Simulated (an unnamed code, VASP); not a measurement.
## Cross-check of CsAu between VASP and the unnamed code

One calculation is typed for both programs; each brings its own data sets and cutoff. How far apart do they land?

Main program and level: unnamed code; plane waves, with VASP 6.6.1 beside it; relaxation of cell and atoms at r2SCAN.

## Step 1: Starting point

Symmetry: Pm-3m, No. 221, cubic system. Conventional cell: a = 4.258 Å, b = 4.258 Å, c = 4.258 Å, α = 90.00°, β = 90.00°, γ = 90.00°. Nearest to Cs lie 8 Au at 3.69 Å. Nearest to Au lie 8 Cs at 3.69 Å. Farther neighbours are not listed.

## Step 2: VASP: relaxation of cell and atoms, r2SCAN

The relaxed volume is the usual yardstick between codes: its relative difference is about their pressure difference at one cell divided by the bulk modulus.

Lines of VASP's logs that name or quote its potential files are left out.

INCAR

```
SYSTEM = CsAu
PREC = Accurate
ENCUT = 520
EDIFF = 1E-06
NELM = 100
ISMEAR = -1
SIGMA = 0.05
LREAL = .FALSE.
ALGO = Normal
METAGGA = R2SCAN
LASPH = .TRUE.
NBANDS = 16
LORBIT = 11
LWAVE = .FALSE.
LCHARG = .FALSE.
KPAR = 2
IBRION = 2
NSW = 60
ISIF = 3
EDIFFG = -0.01
```

POSCAR

```
CsAu
1.0
    4.2580000000      0.0000000000      0.0000000000
    0.0000000000      4.2580000000      0.0000000000
    0.0000000000      0.0000000000      4.2580000000
Cs Au
1 1
Direct
    0.5000000000      0.5000000000      0.5000000000
    0.0000000000      0.0000000000      0.0000000000
```

KPOINTS

```
Automatic mesh
0
Gamma
5 5 5
0 0 0
```

Potentials, in the order of the species: Cs_sv and Au (PBE family, release 64).

On the command line:

```
mpirun -np 2 vasp_std
```

Numbers of over 12 decimals in the logs are rounded to 6 here.

Output:

```text
[banner, memory and clock lines left out]
running    2 mpi-ranks, on    1 nodes
 distrk:  each k-point on    1 cores,    2 groups
 distr:  one band on    1 cores,    1 groups

 POSCAR found type information on POSCAR CsAu
 POSCAR found :  2 types and       2 ions
|                                                                             |
|               ----> ADVICE to this user running VASP <----                  |
|                                                                             |
|     You enforced a specific xc type in the INCAR file but a different       |
|     [... a line on the potential file left out ...]
|     I HOPE YOU KNOW WHAT YOU ARE DOING!                                     |
|                                                                             |

 LDA part: xc-table for (None), standard interpolation
 POSCAR, INCAR and KPOINTS ok, starting setup
 FFT: planning ... GRIDC
 FFT: planning ... GRID_SOFT
 FFT: planning ... GRID
 WAVECAR not read
 entering main loop
       N       E                     dE             d eps       ncg     rms          rms(c)
DAV:   1     0.356334356380E+02    0.35633E+02   -0.91185E+03   328   0.109E+03
DAV:   2    -0.770497231896E+02   -0.11268E+03   -0.10548E+03   400   0.206E+02
DAV:   3    -0.824130863918E+02   -0.53634E+01   -0.53521E+01   400   0.476E+01
DAV:   4    -0.824527108272E+02   -0.39624E-01   -0.39622E-01   400   0.439E+00
DAV:   5    -0.824531074207E+02   -0.39659E-03   -0.39659E-03   400   0.427E-01    0.315E+00
DAV:   6    -0.764222811491E+02    0.60308E+01   -0.30852E+00   336   0.131E+01    0.243E+00
DAV:   7    -0.763614927155E+02    0.60788E-01   -0.14003E-01   392   0.254E+00    0.105E+00
DAV:   8    -0.763513456849E+02    0.10147E-01   -0.27349E-01   384   0.314E+00    0.853E-01
DAV:   9    -0.763446350832E+02    0.67106E-02   -0.32013E-02   328   0.129E+00    0.233E-01
DAV:  10    -0.763459549414E+02   -0.13199E-02   -0.23349E-02   344   0.103E+00    0.358E-01
DAV:  11    -0.763444804005E+02    0.14745E-02   -0.69685E-03   344   0.538E-01    0.241E-02
DAV:  12    -0.763445000768E+02   -0.19676E-04   -0.13344E-04   344   0.638E-02    0.530E-03
DAV:  13    -0.763445002445E+02   -0.16767E-06   -0.32900E-06   368   0.142E-02
   1 F= -.76344500E+02 E0= -.76344500E+02  d E =-.763445E+02
 curvature:   0.00 expect dE= 0.000E+00 dE for cont linesearch  0.000E+00
 trial: gam= 0.00000 g(F)=  0.000E+00 g(S)=  0.106E-02 ort = 0.000E+00 (trialstep = 0.100E+01)
 search vector abs. value=  0.106E-02
 bond charge predicted
       N       E                     dE             d eps       ncg     rms          rms(c)
DAV:   1    -0.763593265369E+02   -0.14826E-01   -0.27556E-01   320   0.394E+00    0.810E-01
DAV:   2    -0.763458746219E+02    0.13452E-01   -0.47952E-02   320   0.146E+00    0.225E-01
DAV:   3    -0.763453132502E+02    0.56137E-03   -0.17000E-03   344   0.264E-01    0.163E-01
DAV:   4    -0.763450846532E+02    0.22860E-03   -0.77962E-04   344   0.141E-01    0.212E-02
DAV:   5    -0.763450791779E+02    0.54753E-05   -0.69048E-05   336   0.597E-02    0.208E-02
DAV:   6    -0.763450746278E+02    0.45501E-05   -0.79057E-06   352   0.194E-02    0.323E-03
DAV:   7    -0.763450751822E+02   -0.55442E-06   -0.70608E-07   176   0.560E-03
   2 F= -.76345075E+02 E0= -.76345075E+02  d E =-.574938E-03
 trial-energy change:   -0.000575  1 .order   -0.000699   -0.001061   -0.000338
 step:   1.4670(harm=  1.4670)  dis= 0.00000  next Energy=   -76.345278 (dE=-0.778E-03)
 bond charge predicted
       N       E                     dE             d eps       ncg     rms          rms(c)
DAV:   1    -0.763482711522E+02   -0.31965E-02   -0.60169E-02   320   0.184E+00    0.375E-01
DAV:   2    -0.763453383766E+02    0.29328E-02   -0.10588E-02   320   0.691E-01    0.104E-01
DAV:   3    -0.763452180267E+02    0.12035E-03   -0.37004E-04   344   0.123E-01    0.744E-02
DAV:   4    -0.763451647645E+02    0.53262E-04   -0.17107E-04   344   0.661E-02    0.982E-03
DAV:   5    -0.763451614924E+02    0.32720E-05   -0.16758E-05   336   0.295E-02    0.103E-02
DAV:   6    -0.763451596079E+02    0.18846E-05   -0.20175E-06   264   0.978E-03    0.167E-03
DAV:   7    -0.763451599491E+02   -0.34126E-06   -0.24812E-07   160   0.314E-03
   3 F= -.76345160E+02 E0= -.76345160E+02  d E =-.659705E-03
 curvature:  -0.73 expect dE=-0.393E-05 dE for cont linesearch -0.393E-05
 trial: gam=-0.06603 g(F)=  0.128E-66 g(S)=  0.536E-05 ort = 0.754E-04 (trialstep = 0.109E+01)
 search vector abs. value=  0.272E-07
 reached required accuracy - stopping structural energy minimisation
```

OUTCAR, selected parts (step 2):

```text
ion  position               nearest neighbor table
   1  0.500  0.500  0.500-
   2  0.000  0.000  0.000-

  LATTYP: Found a simple cubic cell.
 ALAT       =     4.2580000000

 Subroutine GETGRP returns: Found 48 space group operations
 (whereof 48 operations were pure point group operations)

The static configuration has the point symmetry O_h .

 Found     10 irreducible k-points:

   k-points           NKPTS =     10   k-points in BZ     NKDIM =     10   number of bands    NBANDS=     16

   dimension x,y,z NGX =    32 NGY =   32 NGZ =   32
   dimension x,y,z NGXF=    64 NGYF=   64 NGZF=   64

   ENCUT  =  520.0 eV  38.22 Ry    6.18 a.u.   7.92  7.92  7.92*2*pi/ulx,y,z

   NELECT =      20.0000    total number of electrons

 k-points in reciprocal lattice and weights: Automatic mesh
   0.00000000  0.00000000  0.00000000       0.008
   0.20000000  0.00000000  0.00000000       0.048
   0.40000000  0.00000000  0.00000000       0.048
   0.20000000  0.20000000  0.00000000       0.096
   0.40000000  0.20000000  0.00000000       0.192
   0.40000000  0.40000000  0.00000000       0.096
   0.20000000  0.20000000  0.20000000       0.064
   0.40000000  0.20000000  0.20000000       0.192
   0.40000000  0.40000000  0.20000000       0.192
   0.40000000  0.40000000  0.40000000       0.064

 average (electrostatic) potential at core
       1 -54.7820       2 -75.1217

 E-fermi :   2.2344

 k-point     1 :       0.0000    0.0000    0.0000
  band No.  band energies     occupation
    ...
      6      -0.8045      2.00000
      7      -0.8045      2.00000
      8      -0.4038      2.00000
      9      -0.4038      2.00000
     10      -0.4038      2.00000
     11       6.1116      0.00000
     12       6.1116      0.00000
     13       8.6987      0.00000
     14       8.6987      0.00000
     15       8.6987      0.00000
    ...

 k-point     2 :       0.2000    0.0000    0.0000
  band No.  band energies     occupation
    ...
      6      -0.7249      2.00000
      7      -0.6262      2.00000
      8      -0.3993      2.00000
      9      -0.3993      2.00000
     10      -0.3925      2.00000
     11       5.5424      0.00000
     12       6.1085      0.00000
     13       7.6701      0.00000
     14       7.6701      0.00000
     15       8.1894      0.00000
    ...

 k-point     3 :       0.4000    0.0000    0.0000
  band No.  band energies     occupation
    ...
      6      -0.4696      2.00000
      7      -0.3885      2.00000
      8      -0.3885      2.00000
      9      -0.3741      2.00000
     10       0.4967      2.00000
     11       3.5408      0.00000
     12       6.1025      0.00000
     13       6.7236      0.00000
     14       6.7236      0.00000
     15      10.2418      0.00000
    ...

  Total        0.0086050      0.0086050      0.0086050      0.0000000      0.0000000     -0.0000000
  in kB        0.1763097      0.1763097      0.1763097      0.0000000      0.0000000     -0.0000000
  external PRESSURE =       0.1763097 kB  Pullay stress =       0.0000000 kB

  energy-cutoff  :      520.00
  volume of cell :       78.20
      direct lattice vectors                 reciprocal lattice vectors
     4.276241295 -0.000000000  0.000000000     0.233850228  0.000000000  0.000000000
    -0.000000000  4.276241295  0.000000000     0.000000000  0.233850228  0.000000000
    -0.000000000 -0.000000000  4.276241295    -0.000000000 -0.000000000  0.233850228

 POSITION                                       TOTAL-FORCE (eV/Angst)
 -----------------------------------------------------------------------------------
      2.13812      2.13812      2.13812        -0.000000     -0.000000      0.000000
      0.00000      0.00000      0.00000         0.000000      0.000000      0.000000
 -----------------------------------------------------------------------------------
    total drift:                                0.000000      0.000000     -0.000000

  FREE ENERGIE OF THE ION-ELECTRON SYSTEM (eV)
  ---------------------------------------------------
  free  energy   TOTEN  =       -76.3451599491 eV

  energy  without entropy=      -76.3451599491  energy(sigma->0) =      -76.34515995

 reached required accuracy - stopping structural energy minimisation

 total charge
# of ion       s       p       d       tot
------------------------------------------
    1        1.855   4.691   0.043   6.589
    2        0.844   0.016   8.829   9.689
--------------------------------------------------
tot          2.699   4.707   8.872  16.278

[... 3 further parts left out ...]
```

## Step 3: unnamed code: relaxation of cell and atoms, r2SCAN

The unnamed code runs on its default PAW (the set named soft_2) files.

The same cell, functional, mesh and smearing now go to the unnamed code, which takes its cutoff from its data sets.

input.yaml

```yaml
crystal:
  lattice:
    - [4.258, 0.0, 0.0]
    - [0.0, 4.258, 0.0]
    - [0.0, 0.0, 4.258]
  atoms:
    - { symbol: Cs, position: [0.5, 0.5, 0.5] }
    - { symbol: Au, position: [0.0, 0.0, 0.0] }
hamiltonian:
  xc: r2scan
  pseudopotentials: { kind: paw }
kpoints:
  mp_grid: { grid: [5, 5, 5] }
scf:
  occupations: { method: fermi_dirac, width: 0.05 }
relax:
  f_tol: 0.01
  max_steps: 60
  cell: { stress_tol: 0.05 }
output:
  forces: true
  stress: true
```

On the command line:

```
dft run input.yaml --threads 4 --pin off --max-ram 9216MiB --backend cpu --events-out ev --progress --plain --runs-dir out
```

Output:

```text
Engine: dft, aarch64-unknown-linux-gnu
Pseudopotentials: kind: paw
Pseudopotential: Cs, paw, valence charge 9, recommended cutoff 500 eV (meta_gga), Cs.paw
Pseudopotential: Au, paw, valence charge 19, recommended cutoff 500 eV (meta_gga), Au.paw
Functional definition: r2SCAN
  parameter k0 = 0.174
  parameter k1 = 0.065
  parameter a1 = 4.9479
  exchange = r2scan_x(k0 = k0, k1 = k1, a1 = a1)
  correlation = r2scan_c
Crystal: 2 atoms, lattice volume = 77.200 Å³
Basis set: ecut = 500 eV, 1935 PW (Γ), exchange–correlation on 128×128×128 points (64 copies of the dense FFT grid, shifted against one another)
Bands: 18, of which v1, the nominal top of the filled ones, is band 14 counted from 1 (13 counted from 0)
Symmetry: 48 space group operations
Space group: Pm-3m (ITA 221), of the structure as read, at distance tolerance 4.3e-5 Å
k-points: 10 of 125
Non-local potential: Cs, projectors of the file, l = 0: 3, l = 1: 2, l = 2: 2, l = 3: 2
Non-local potential: Au, projectors of the file, l = 0: 3, l = 1: 2, l = 2: 2, l = 3: 1
PAW form: soft (Blöchl's): semilocal exchange-correlation on the pseudo side does not see the compensation charge
PAW frozen core: Cs, regenerated for the run's functional (the file was generated under x = pbe(κ = 0.804, μ = 0.219515), c = pbe(β = 0.066725))
PAW frozen core: Au, regenerated for the run's functional (the file was generated under x = pbe(κ = 0.804, μ = 0.219515), c = pbe(β = 0.066725))
PAW one-centre angular grid: Cs, 302 points (default); XC on 160 Gauss nodes
PAW one-centre angular grid: Au, 590 points (default); XC on 160 Gauss nodes
Initial density: superposition of atomic densities (neutral atoms: chi_scale 0, normalization atom), corrected by the library's trained network
Initial wavefunctions: pseudopotential atomic-orbital guess
Functional: x = r2scan, c = r2scan; τ floored in thin density (d = 2e-4 eV/Å³)
SCF iter   1: F=—  HF=-18850.153210 eV  |F-HF|=—  |Δ(HF+E_count)|=         —  Δρ=7.72e-3  dr2=7.52e-2  dr2_τ=2.47e-2  ethr=1.77e-3  ⟨swp⟩=6.1  Hψ=961  notcnv=0
preconditioner: auto → Resta (q_TF=auto, 2.304 Å⁻¹)  ε∞=5.1  [insulator: Δε(μ)=2.495 eV  Ē_g=8.851 eV  σ=0.050 eV  W_gap=1.00  n_scr=18 (ndim 8)  ℏωp=17.9 eV  f_vac=0.000  D(μ)=0.00/eV (n_scr^D=0)  ε∞_Penn≈5.1]
SCF iter   2: F=—  HF=-18850.155028 eV  |F-HF|=—  |Δ(HF+E_count)|=   1.82e-3  Δρ=2.36e-3  dr2=5.72e-3  dr2_τ=2.16e-3  ethr=2.68e-4  ⟨swp⟩=2.4  Hψ=358  notcnv=0
SCF iter   3: F=—  HF=-18850.154167 eV  |F-HF|=—  |Δ(HF+E_count)|=   8.61e-4  Δρ=1.07e-3  dr2=1.06e-3  dr2_τ=8.76e-5  ethr=2.04e-5  ⟨swp⟩=2.6  Hψ=276  notcnv=0
SCF iter   4: F=—  HF=-18850.153996 eV  |F-HF|=—  |Δ(HF+E_count)|=   1.71e-4  Δρ=2.13e-4  dr2=4.46e-5  dr2_τ=2.43e-6  ethr=3.78e-6  ⟨swp⟩=2.2  Hψ=298  notcnv=0
SCF iter   5: F=—  HF=-18850.153995 eV  |F-HF|=—  |Δ(HF+E_count)|=   1.10e-6  Δρ=5.38e-5  dr2=2.25e-6  dr2_τ=1.20e-7  ethr=1.59e-7  ⟨swp⟩=2.3  Hψ=300  notcnv=0
SCF iter   6: F=-18850.153996 eV  HF=-18850.153996 eV  |F-HF|=6.69e-8  |Δ(HF+E_count)|=   1.56e-6  Δρ=9.23e-6  dr2=7.36e-8  dr2_τ=7.86e-9  ethr=3.57e-10  ⟨swp⟩=3.9  Hψ=820  notcnv=0
SCF 1 converged in 6 iterations: F = -18850.153996 eV  dr2 = 7.36e-8
  greatest PAW one-centre occupation: 1.002 electrons in one spin orbital (limit 2), on the Au atom at site 1 (counted from 0), in its partial waves of l = 0
relax step   1: F+E_penalty+E_count = -18850.15399636 eV  Δ(F+E_penalty+E_count) = +0.000e0 eV  max|allowed force component| = 2.005e-30 eV/Å  Δτ_max = 0.0000 Å  P = +0.148 GPa  Ω = 77.200 Å³  (6 SCF iters, dr2 threshold 1.00e-7 eV, accepted)
[...]
relax step   2: F+E_penalty+E_count = -18850.15418813 eV  Δ(F+E_penalty+E_count) = -1.918e-4 eV  max|allowed force component| = 5.423e-31 eV/Å  Δτ_max = 0.0000 Å  P = +0.091 GPa  Ω = 77.502 Å³  energy of the carried Pulay correction = -3.289e-5 eV  (5 SCF iters, dr2 threshold 5.49e-8 eV, accepted)
[...]
relax step   3: F+E_penalty+E_count = -18850.15427472 eV  Δ(F+E_penalty+E_count) = -8.659e-5 eV  max|allowed force component| = 4.273e-31 eV/Å  Δτ_max = 0.0000 Å  P = +0.002 GPa  Ω = 77.985 Å³  energy of the carried Pulay correction = -8.527e-5 eV  (6 SCF iters, dr2 threshold 2.06e-8 eV, accepted)
[...]
relax step   4: F+E_penalty+E_count = -18850.15435675 eV  Δ(F+E_penalty+E_count) = -8.203e-5 eV  max|allowed force component| = 5.999e-31 eV/Å  Δτ_max = 0.0000 Å  P = +0.003 GPa  Ω = 77.985 Å³  stress off target by 3.00e-3 GPa  SCF on the basis re-selected at this cell (its energy is not comparable with the rows above)  (6 SCF iters)
basis re-selected at this cell: Δ(F+E_penalty+E_count) = -8.203e-5 eV, ΔP = +0.001 GPa vs the last step (what re-selecting the basis moved, of the pressure what is left beyond the Pulay correction that the steps carried, after the strain that the cell walked since its last selection, with what the two solves' SCF thresholds leave and, on support functions, any second-order correction that the steps lacked; it is no m [...]
SCF converged after 6 iterations
Free energy (F): -18850.154357 eV
Harris-Foulkes:  -18850.154357 eV  (|F-HF|=3.64e-12)
Internal energy: -18850.154357 eV  (E = F + TS)
E sigma→0 (E₀):  -18850.154357 eV
Fermi energy:    7.412262 eV
--- Per-component energies (eV) ---
  E_band       = -480.512783
  E_kinetic    = 751.929050
  E_local      = -3326.513515  (includes V_loc(G=0)·N_el)
  E_nonlocal   = 103.690376
  E_hartree    = 1402.832158
  E_xc         = -381.269981
  E_vxc        = -446.759567  (∫ρ·V_xc dr)
  E_paw        = -14825.120224  (= ΣΔE_a)
  E_vpaw       = -397.340272  (= ΣTr[D̂ρ^β])
  E_aug_tail   = 0.000752  (compensation charges beyond the density's cutoff)
  E_vtau       = 28.816019  (kinetic-family band-sum trace: ∫τ·v_τ [+ j·A + Jᵃ·Aᵃ] dr)
  E_ewald      = -2575.576528
  E_core_change = -0.126444  (= ΣΔE_core)
  E_smearing   = -0.000000  (= −TS)
  E_closure    = 0.000000  (closes the sum)
  Σ components = -18850.154357   (vs F -18850.154357, Δ=0.00e0)
--- Forces (eV/Å), atoms counted from 1 ---
  atom   1  Cs     0.00000000    -0.00000000    -0.00000000
  atom   2  Au     0.00000000     0.00000000    -0.00000000
  max |Σ_I F_I| component: 1.43e-30 eV/Å
--- Stress (GPa, compression-positive) ---
        0.002997      -0.000000       0.000000
       -0.000000       0.002997      -0.000000
        0.000000      -0.000000       0.002997
  P = ⅓ Tr σ = 0.0030 GPa (0.030 kbar)
--- Relaxed structure (3 steps of the walk, 3 accepted, 1 SCFs on fresh bases) ---
  F+E_penalty+E_count = -18850.15435675 eV   max|allowed force component| = 5.999e-31 eV/Å   (the final SCF, on the basis selected at the relaxed cell)
  cell:  # Å, volume = 77.9845 Å³
    - [4.272376, 0, 0]
    - [0, 4.272376, 0]
    - [0, 0, 4.272376]
  atoms:
    - { symbol: Cs, position: [0.5, 0.5, 0.5] }
    - { symbol: Au, position: [0, 0, 0] }
```

Elapsed: 2.8 s, on 4 threads of Arm Neoverse V2, shared host; peak memory 0.49 GiB; 9.7 s of CPU time.

## Step 4: Side by side

Known differences besides the PAW data sets themselves: VASP keeps PBE cores, the unnamed code makes them for the functional; both relaxations stop at a tolerance, which leaves soft axes loose, and VASP keeps its plane-wave basis; the data sets hold 28 valence electrons in the unnamed code (default PAW (the set named soft_2) files) and 20 in VASP; the cutoff is 500 eV in the unnamed code and 520 eV in VASP; the unnamed code adds a Pulay correction to the stress that steers its cell, VASP none. Total energies have different zeros and are not compared.

The two programs side by side:

```csv
quantity,unnamed code,VASP,difference
volume (Å³),77.98,78.20,-0.27 %
"edge a after relaxation, in the typed setting (Å)",4.272,4.276,-0.09 %
```

The walks stopped with 0.00 GPa left in the unnamed code and 0.02 GPa in VASP; each walk ends within a tolerance, so the volume difference is uncertain by about these residues over the bulk modulus, most in soft cells.

## Step 5: Results

```
difference in volume (relaxation of cell and atoms, r2SCAN) : -0.27 %
```

In words: The difference in volume is -0.27 % (relaxation of cell and atoms, r2SCAN), within the 1.2 % picked in this series as the mark of a large difference, as far as the stopping tolerances let one tell. Differences of this kind measure data sets and numerical settings, not the functional's error against experiment.

[Lines on the potential files, build, host, timing and source positions are cut from VASP's logs without a mark.]

[Logs are printed without paths, hosts, clocks, repeated set-up lines and the standing remarks that a program may print on its own settings, such as how far it seeks lower states.]

[Hosts, paths, dates, database ids (printed as entryN), source tags and the programs' standing remarks are cut or masked in the printed files.]
